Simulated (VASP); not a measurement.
Input of a VASP 6.6.1 run:

File INCAR:

```
PREC = Accurate
ENCUT = 600
EDIFF = 1E-7
ISMEAR = -1
SIGMA = 0.1
LREAL = F
LASPH = T
NELM = 120
ALGO = Normal
ISIF = 3
LWAVE = F
LCHARG = F
GGA = PS
IBRION = 2
NSW = 80
EDIFFG = -0.03
PSTRESS = 50.0
GGA_COMPAT = F
NELMIN = 4
```

KPOINTS

```
Automatic mesh
0
Gamma
  4 4 4
```

The input POSCAR:

```
TlIO3
1.0
    4.2496670000      0.0000000000      0.0000000000
    0.0000000000      4.2496670000      0.0000000000
    0.0000000000      0.0000000000      4.2496670000
Tl I O
1 1 3
Direct
    0.0000000000      0.0000000000      0.0000000000
    0.5000000000      0.5000000000      0.5000000000
    0.5000000000      0.0000000000      0.5000000000
    0.5000000000      0.5000000000      0.0000000000
    0.0000000000      0.5000000000      0.5000000000
```

Potentials or basis: VASP PAW PBE potentials, release 64 (Tl_d, I, O).

The run is started by

```sh
$ cat potpaw_PBE.64/Tl_d/POTCAR potpaw_PBE.64/I/POTCAR potpaw_PBE.64/O/POTCAR > POTCAR
$ mpirun -np 1 vasp_std > vasp.out
```

(1) What does it give for the band gap on the k mesh?

(2) Predict the relaxed cell.

## Answers

(1) zero (bands 19 and 20 overlap by 0.53 eV).

(2) a = 4.148 Å, b = 4.148 Å, c = 4.148 Å, α = 90.00°, β = 90.00°, γ = 90.00°.

Caveat: the k points lie up to 0.38 Å⁻¹ apart in the final cell, too coarse for converged energies and pressures of a metal; the cell is relaxed towards a set pressure, so the run minimises the enthalpy, not the energy; spin-orbit coupling is left out, which moves the levels of the heavy elements.

Time and hardware: the PBEsol cell relaxation behind this (5 atoms in its input) needed 70 s (wall time) on one MPI rank of Intel Xeon (Emerald Rapids). The host was shared, so the time is rough.
